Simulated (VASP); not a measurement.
Input of a VASP 6.6.1 run:

File INCAR:

```
  PREC = Accurate
  ENCUT = 520
  EDIFF = 1E-6
  ISMEAR = 0
  SIGMA = 0.02
  LREAL = Auto
  LASPH = True
  NELM = 100
  ALGO = Normal
  ISIF = 2
  LWAVE = False
  LCHARG = True
  GGA = PE
  LELF = True
  LVHAR = True
  NBANDS = 96
```

The input KPOINTS:

```
Automatic mesh
0
Gamma
  2 2 2
  0.5 0.5 0.5
```

POSCAR

```
Si
1.0
   -0.0000000001      6.6706137355      6.3650227141
   -5.7769209537     -3.3353068678      6.3650227141
    5.7769209538     -3.3353068677      6.3650227141
Si
36
Direct
    0.2431992022      0.5765325356      0.2431992022
    0.5765325356      0.5765325356      0.9098658689
    0.2431992022      0.2431992022      0.5765325356
    0.2431992022      0.9098658689      0.9098658689
    0.5765325356      0.2431992022      0.2431992022
    0.9098658689      0.5765325356      0.5765325356
    0.9098658689      0.2431992022      0.9098658689
    0.5765325356      0.9098658689      0.5765325356
    0.9098658689      0.9098658689      0.2431992022
    0.2987547578      0.6320880911      0.6320880911
    0.6320880911      0.6320880911      0.2987547578
    0.2987547578      0.2987547578      0.9654214245
    0.2987547578      0.9654214245      0.2987547578
    0.6320880911      0.2987547578      0.6320880911
    0.9654214245      0.6320880911      0.9654214245
    0.9654214245      0.2987547578      0.2987547578
    0.6320880911      0.9654214245      0.9654214245
    0.9654214245      0.9654214245      0.6320880911
    0.3679119089      0.7012452422      0.3679119089
    0.7012452422      0.7012452422      0.0345785755
    0.3679119089      0.3679119089      0.7012452422
    0.3679119089      0.0345785755      0.0345785755
    0.7012452422      0.3679119089      0.3679119089
    0.0345785755      0.7012452422      0.7012452422
    0.0345785755      0.3679119089      0.0345785755
    0.7012452422      0.0345785755      0.7012452422
    0.0345785755      0.0345785755      0.3679119089
    0.4234674644      0.7568007978      0.7568007978
    0.7568007978      0.7568007978      0.4234674644
    0.4234674644      0.4234674644      0.0901341311
    0.4234674644      0.0901341311      0.4234674644
    0.7568007978      0.4234674644      0.7568007978
    0.0901341311      0.7568007978      0.0901341311
    0.0901341311      0.4234674644      0.4234674644
    0.7568007978      0.0901341311      0.0901341311
    0.0901341311      0.0901341311      0.7568007978
```

Potentials or basis: VASP PAW PBE potentials, release 64 (Si).

Command:

```bash
$ cat potpaw_PBE.64/Si/POTCAR > POTCAR
$ mpirun -np 1 vasp_std > vasp.out
```

Estimate the band gap on the k mesh.

0.98 eV.

What does it give for the pressure?

0.0 GPa.

Predict the largest force.

0.010 eV/Å.

Forces on the atoms (eV/Å):
```
Si   0.000  0.000 -0.010
Si   0.000  0.000 -0.010
Si   0.000  0.000 -0.010
Si   0.000  0.000 -0.010
Si   0.000  0.000 -0.010
Si   0.000  0.000 -0.010
Si   0.000  0.000 -0.010
Si   0.000  0.000 -0.010
Si   0.000  0.000 -0.010
Si   0.000  0.000 -0.003
Si   0.000  0.000 -0.003
Si   0.000  0.000 -0.003
Si   0.000  0.000 -0.003
Si   0.000  0.000 -0.003
Si   0.000  0.000 -0.003
Si   0.000  0.000 -0.003
Si   0.000  0.000 -0.003
Si   0.000  0.000 -0.003
Si   0.000  0.000  0.003
Si   0.000  0.000  0.003
Si   0.000  0.000  0.003
Si   0.000  0.000  0.003
Si   0.000  0.000  0.003
Si   0.000  0.000  0.003
Si   0.000  0.000  0.003
Si   0.000  0.000  0.003
Si   0.000  0.000  0.003
Si   0.000  0.000  0.010
Si   0.000  0.000  0.010
Si   0.000  0.000  0.010
Si   0.000  0.000  0.010
Si   0.000  0.000  0.010
Si   0.000  0.000  0.010
Si   0.000  0.000  0.010
Si   0.000  0.000  0.010
Si   0.000  0.000  0.010
```

Caveat: a shifted mesh leaves out Γ, where band edges can lie. A k mesh can miss the band edges.

Time and hardware: the PBE single point behind this (36 atoms in its input) took 6.3 min of wall time on one MPI rank of Intel Xeon 8259CL. The host was shared with other jobs.
